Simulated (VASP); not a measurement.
# VSe2 (P-3m1) in VASP: band structure with PBEsol+D3(BJ)

Aim: the band structure of VSe2 with PBEsol+D3(BJ).

Everything below comes from runs of VASP 6.6.1. Logs are shortened: lines on timing, memory, paths and dates and some standing lists are left out, and cuts for length are marked.

## (1) Starting point

Symmetry: P-3m1, No. 164, trigonal system. Conventional cell: a = 3.233 Å, b = 3.233 Å, c = 5.780 Å, α = 90.00°, β = 90.00°, γ = 120.00°. V (site symmetry -3m) is surrounded by 6 Se at 2.44 Å. Around Se (site symmetry 3m) lie 3 V at 2.44 Å.

## (2) Band structure, PBEsol+D3(BJ), collinear spin, ferromagnetic start

INCAR reads:

```
ALGO = Normal
EDIFF = 1E-7
ENCUT = 520
GGA = PS
ISIF = 2
ISMEAR = 0
ISPIN = 2
IVDW = 12
LASPH = True
LCHARG = False
LMAXMIX = 4
LORBIT = 11
LREAL = False
LWAVE = False
MAGMOM = 1 0 0
NELM = 100
PREC = Accurate
SIGMA = 0.02
```

KPOINTS reads:

```
k-points
0
Gamma
  6 6 2
```

POSCAR reads:

```
VSe2                                    
1.0
    3.2329894809      0.0000000000      0.0000000000
   -1.6164947405      2.7998510209      0.0000000000
    0.0000000000      0.0000000000      5.7797971259
  V               Se            
     1     2
Direct
     0.0000000000000000    0.0000000000000000    0.0000000000000000
     0.3333333300000021    0.6666666699999979    0.2725753223066363
     0.6666666699999979    0.3333333300000021    0.7274246776933637
```

KPOINTS_OPT reads:

```
path GMKGALHA,LM,KH
20
line-mode
reciprocal
 0.0000000000  0.0000000000  0.0000000000  G
 0.5000000000  0.0000000000  0.0000000000  M

 0.5000000000  0.0000000000  0.0000000000  M
 0.3333333333  0.3333333333  0.0000000000  K

 0.3333333333  0.3333333333  0.0000000000  K
 0.0000000000  0.0000000000  0.0000000000  G

 0.0000000000  0.0000000000  0.0000000000  G
 0.0000000000  0.0000000000  0.5000000000  A

 0.0000000000  0.0000000000  0.5000000000  A
 0.5000000000  0.0000000000  0.5000000000  L

 0.5000000000  0.0000000000  0.5000000000  L
 0.3333333333  0.3333333333  0.5000000000  H

 0.3333333333  0.3333333333  0.5000000000  H
 0.0000000000  0.0000000000  0.5000000000  A

 0.5000000000  0.0000000000  0.5000000000  L
 0.5000000000  0.0000000000  0.0000000000  M

 0.3333333333  0.3333333333  0.0000000000  K
 0.3333333333  0.3333333333  0.5000000000  H
```

Potentials or basis: VASP PAW PBE potentials, release 64 (V_sv, Se).

Started as:

```bash
> cat potpaw_PBE.64/V_sv/POTCAR potpaw_PBE.64/Se/POTCAR > POTCAR
> mpirun -np 1 vasp_std > vasp.out
```

OUTCAR:

```text
EDIFF = 1E-7
   ENCUT = 520
   GGA = PS
   ISIF = 2
   ISMEAR = 0
   ISPIN = 2
   IVDW = 12
   LASPH = True
   LORBIT = 11
   LREAL = False
   NELM = 100
   PREC = Accurate
 IVDW          = 12

 ion  position               nearest neighbor table
   1  0.000  0.000  0.000-   2 2.44   3 2.44   3 2.44   2 2.44   3 2.44   2 2.44
   2  0.333  0.667  0.273-   1 2.44   1 2.44   1 2.44
   3  0.667  0.333  0.727-   1 2.44   1 2.44   1 2.44

  LATTYP: Found a hexagonal cell.
 ALAT       =     3.2329894809
 C/A-ratio  =     1.7877562423

  Lattice vectors:

 A1 = (   3.2329894809,   0.0000000000,   0.0000000000)
 A2 = (  -1.6164947405,   2.7998510209,   0.0000000000)
 A3 = (   0.0000000000,   0.0000000000,   5.7797971259)

Analysis of symmetry for initial positions (statically):
=====================================================================
 Subroutine PRICEL returns:
 Original cell was already a primitive cell.

 Routine SETGRP: Setting up the symmetry group for a
 hexagonal supercell.

 Subroutine GETGRP returns: Found 12 space group operations
 (whereof 12 operations were pure point group operations)
 out of a pool of 24 trial point group operations.

The static configuration has the point symmetry D_3d.

Analysis of symmetry for dynamics (positions and initial velocities):
=====================================================================
 Subroutine PRICEL returns:
 Original cell was already a primitive cell.

 Routine SETGRP: Setting up the symmetry group for a
 hexagonal supercell.

 Subroutine GETGRP returns: Found 12 space group operations
 (whereof 12 operations were pure point group operations)
 out of a pool of 24 trial point group operations.

The dynamic configuration has the point symmetry D_3d.

Analysis of structural, dynamic, and magnetic symmetry:
=====================================================================
 Subroutine PRICEL returns:
 Original cell was already a primitive cell.

 Routine SETGRP: Setting up the symmetry group for a
 hexagonal supercell.

 Subroutine GETGRP returns: Found 12 space group operations
 (whereof 12 operations were pure point group operations)
 out of a pool of 24 trial point group operations.

The overall configuration has the point symmetry D_3d.

 Subroutine INISYM returns: Found 12 space group operations
 (whereof 12 operations are pure point group operations),
 and found     1 'primitive' translations

[... 110 lines left out ...]
   GGA     = PS    functional components
   LHFCALC =     F    Hartree Fock is set to
   AEXX    =    0.0000 exact exchange contribution
   IVDW    =    12    specifies the selected vdW correction
   LEPSILON=     F    determine dielectric tensor
   LRPA    =     F    only Hartree local field effects (RPA)
 spin polarized calculation
 Gauss-broadening in eV      SIGMA  =   0.02
  energy-cutoff  :      520.00
  volume of cell :       52.32
 maximum number of plane-waves:      1418
   NGX = 13   NGY = 13   NGZ = 21

 number of electron      25.0000001 magnetization       0.3332407

 Free energy of the ion-electron system (eV)
  ---------------------------------------------------
  ext. energy  EPLUGINS =         0.00000000
  ---------------------------------------------------
  free energy    TOTEN  =       -19.45098667 eV

  energy without entropy =      -19.45055785  energy(sigma->0) =      -19.45077226

 E-fermi :   6.9023     XC(G=0): -11.2999

 val. band max:        6.8961919928   @ k =   0.1667   0.1667   0.0000
 cond. band min:       7.0113678835   @ k =   0.0000   0.0000   0.5000
 fundamental gap:      0.1151758906
 Fermi energy:         6.9022862392

 spin component 1

 k-point     1 :       0.0000    0.0000    0.0000
  band No.  band energies     occupation
      1     -57.5672      1.00000
      2     -31.5304      1.00000
      3     -31.5304      1.00000
      4     -31.4783      1.00000
      5      -8.5183      1.00000
      6      -6.5859      1.00000
[... 256 lines left out ...]
      3     -31.6182      1.00000
      4     -31.4478      1.00000
      5      -5.6670      1.00000
      6      -5.6670      1.00000
[... 9 lines left out ...]
     16      10.2521      0.00000
     17      10.2521      0.00000
 Fermi energy:         6.9022862392

 spin component 2

 k-point     1 :       0.0000    0.0000    0.0000
  band No.  band energies     occupation
      1     -57.2602      1.00000
      2     -31.2182      1.00000
      3     -31.2182      1.00000
      4     -31.1912      1.00000
      5      -8.5100      1.00000
      6      -6.5872      1.00000
[... 257 lines left out ...]
      4     -31.1601      1.00000
      5      -5.6677      1.00000
      6      -5.6677      1.00000
[... 9 lines left out ...]
     16      10.3829      0.00000
     17      10.3829      0.00000

------------------------ aborting loop because EDIFF is reached ----------------------------------------

 Edisp (eV)   -1.36425

 E8    (eV) :    -0.8901

  FORCE on cell =-STRESS in cart. coord.  units (eV):
  Direction    XX          YY          ZZ          XY          YZ          ZX
  --------------------------------------------------------------------------------------
  -------------------------------------------------------------------------------------
  Total      -0.00366    -0.00366     0.00321     0.00000    -0.00000     0.00000
  in kB      -0.11220    -0.11220     0.09834     0.00000    -0.00000     0.00000
  external pressure =       -0.04 kB  Pullay stress =        0.00 kB

 VOLUME and BASIS-vectors are now :
 -----------------------------------------------------------------------------
  energy-cutoff  :      520.00
  volume of cell :       52.32
      direct lattice vectors                 reciprocal lattice vectors
     3.232989481  0.000000000  0.000000000     0.309311245  0.178580930  0.000000000
    -1.616494741  2.799851021  0.000000000     0.000000000  0.357161861  0.000000000
     0.000000000  0.000000000  5.779797126     0.000000000  0.000000000  0.173016453

 POSITION                                       TOTAL-FORCE (eV/Angst)
 -----------------------------------------------------------------------------------
      0.00000      0.00000      0.00000        -0.000000      0.000000      0.000000
     -0.00000      1.86657      1.57543         0.000000     -0.000000      0.000046
      1.61649      0.93328      4.20437        -0.000000      0.000000     -0.000046
 -----------------------------------------------------------------------------------
    total drift:                                0.000000     -0.000000      0.000000

  FREE ENERGIE OF THE ION-ELECTRON SYSTEM (eV)
  ---------------------------------------------------
  free  energy   TOTEN  =       -20.8152357183 eV

  energy  without entropy=      -20.8148069016  energy(sigma->0) =      -20.81502131

 total charge

# of ion       s       p       d       tot
------------------------------------------
    1        2.249   6.237   3.130  11.615
    2        1.486   2.319   0.067   3.872
    3        1.486   2.319   0.067   3.872
--------------------------------------------------
tot          5.221  10.874   3.264  19.359

 magnetization (x)

# of ion       s       p       d       tot
------------------------------------------
    1        0.004   0.003   0.307   0.314
    2        0.000  -0.011   0.002  -0.008
    3        0.000  -0.011   0.002  -0.008
--------------------------------------------------
tot          0.005  -0.020   0.312   0.297
```

stdout:

```text
POSCAR found type information on POSCAR V Se
 POSCAR found :  2 types and       3 ions
 scaLAPACK will be used
 -----------------------------------------------------------------------------
|                                                                             |
|                                                                             |
|     You enforced a specific xc type in the INCAR file but a different       |
|     I HOPE YOU KNOW WHAT YOU ARE DOING!                                     |
|                                                                             |
 -----------------------------------------------------------------------------

 LDA part: xc-table for (Slater+PW92), standard interpolation
 POSCAR, INCAR and KPOINTS ok, starting setup
 FFT: planning ... GRIDC
 FFT: planning ... GRID_SOFT
 FFT: planning ... GRID
 WAVECAR not read
 entering main loop
 Start KPOINTS_OPT (optional k-point list driver)
k-point batch [1-14\180]
k-point batch [15-28\180]
k-point batch [29-42\180]
k-point batch [43-56\180]
k-point batch [57-70\180]
k-point batch [71-84\180]
k-point batch [85-98\180]
k-point batch [99-112\180]
k-point batch [113-126\180]
k-point batch [127-140\180]
k-point batch [141-154\180]
k-point batch [155-168\180]
k-point batch [169-180\180]
```

It took 80 s on 1 thread of Intel Xeon 6975P-C (Granite Rapids), shared host; peak memory 0.22 GiB.

What came out:

| Property | Result |
| --- | --- |
| Free energy | -20.8152 eV |
| Pressure | 0.0 GPa |
| Band gap along the path | none (metal or under the smearing width) |
| Net moment | 0.33 μB per cell |
| Site moments | V +0.31; Se -0.01 μB |
| Valence electrons inside the program's atomic spheres | V 11.62; Se 3.87 |
| Dispersion energy per atom | -0.455 eV |

Levels at the corners of the path, in eV from the Fermi level:
Spin up:
| point | band 10 | band 11 | band 12 | band 13 | band 14 | band 15 |
| --- | --- | --- | --- | --- | --- | --- |
| Γ | -0.54 | -0.21 | -0.21 | 0.17 | 1.25 | 1.25 |
| M | -3.56 | -2.55 | -1.36 | -0.77 | 0.84 | 1.33 |
| M | -3.56 | -2.55 | -1.36 | -0.77 | 0.84 | 1.33 |
| K | -3.25 | -3.25 | -3.19 | 0.83 | 1.17 | 1.17 |
| K | -3.25 | -3.25 | -3.19 | 0.83 | 1.17 | 1.17 |
| Γ | -0.54 | -0.21 | -0.21 | 0.17 | 1.25 | 1.25 |
| Γ | -0.54 | -0.21 | -0.21 | 0.17 | 1.25 | 1.25 |
| A | -2.29 | -0.23 | -0.23 | 0.64 | 0.84 | 0.84 |
| A | -2.29 | -0.23 | -0.23 | 0.64 | 0.84 | 0.84 |
| L | -2.87 | -1.40 | -1.31 | -0.61 | 0.84 | 1.37 |
| L | -2.87 | -1.40 | -1.31 | -0.61 | 0.84 | 1.37 |
| H | -4.41 | -2.70 | -2.70 | 0.43 | 0.43 | 0.87 |
| H | -4.41 | -2.70 | -2.70 | 0.43 | 0.43 | 0.87 |
| A | -2.29 | -0.23 | -0.23 | 0.64 | 0.84 | 0.84 |
| L | -2.87 | -1.40 | -1.31 | -0.61 | 0.84 | 1.37 |
| M | -3.56 | -2.55 | -1.36 | -0.77 | 0.84 | 1.33 |
| K | -3.25 | -3.25 | -3.19 | 0.83 | 1.17 | 1.17 |
| H | -4.41 | -2.70 | -2.70 | 0.43 | 0.43 | 0.87 |
Spin down:
```
point  band 9  band 10  band 11  band 12  band 13  band 14  band 15  band 16
    Γ   -2.25    -0.32     0.13     0.13     0.17     1.24     1.24     3.30
    M   -3.56    -3.46    -2.44    -1.35    -0.55     1.18     1.62     2.82
    M   -3.56    -3.46    -2.44    -1.35    -0.55     1.18     1.62     2.82
    K   -5.06    -3.18    -3.18    -3.17     1.09     1.46     1.46     2.19
    K   -5.06    -3.18    -3.18    -3.17     1.09     1.46     1.46     2.19
    Γ   -2.25    -0.32     0.13     0.13     0.17     1.24     1.24     3.30
    Γ   -2.25    -0.32     0.13     0.13     0.17     1.24     1.24     3.30
    A   -2.17    -2.17     0.11     0.11     0.84     0.84     0.84     3.86
    A   -2.17    -2.17     0.11     0.11     0.84     0.84     0.84     3.86
    L   -3.60    -2.78    -1.38    -1.06    -0.60     1.18     1.65     2.78
    L   -3.60    -2.78    -1.38    -1.06    -0.60     1.18     1.65     2.78
    H   -4.61    -4.40    -2.63    -2.63     0.73     0.73     1.13     3.48
    H   -4.61    -4.40    -2.63    -2.63     0.73     0.73     1.13     3.48
    A   -2.17    -2.17     0.11     0.11     0.84     0.84     0.84     3.86
    L   -3.60    -2.78    -1.38    -1.06    -0.60     1.18     1.65     2.78
    M   -3.56    -3.46    -2.44    -1.35    -0.55     1.18     1.62     2.82
    K   -5.06    -3.18    -3.18    -3.17     1.09     1.46     1.46     2.19
    H   -4.61    -4.40    -2.63    -2.63     0.73     0.73     1.13     3.48
```

Caveat: the k mesh is coarse (spacing up to 0.54 Å⁻¹), so the values aren't converged; the PAW data sets were made with another functional, which shifts forces and pressure a little; pairwise dispersion overbinds metals, which lowers pressure and volume.
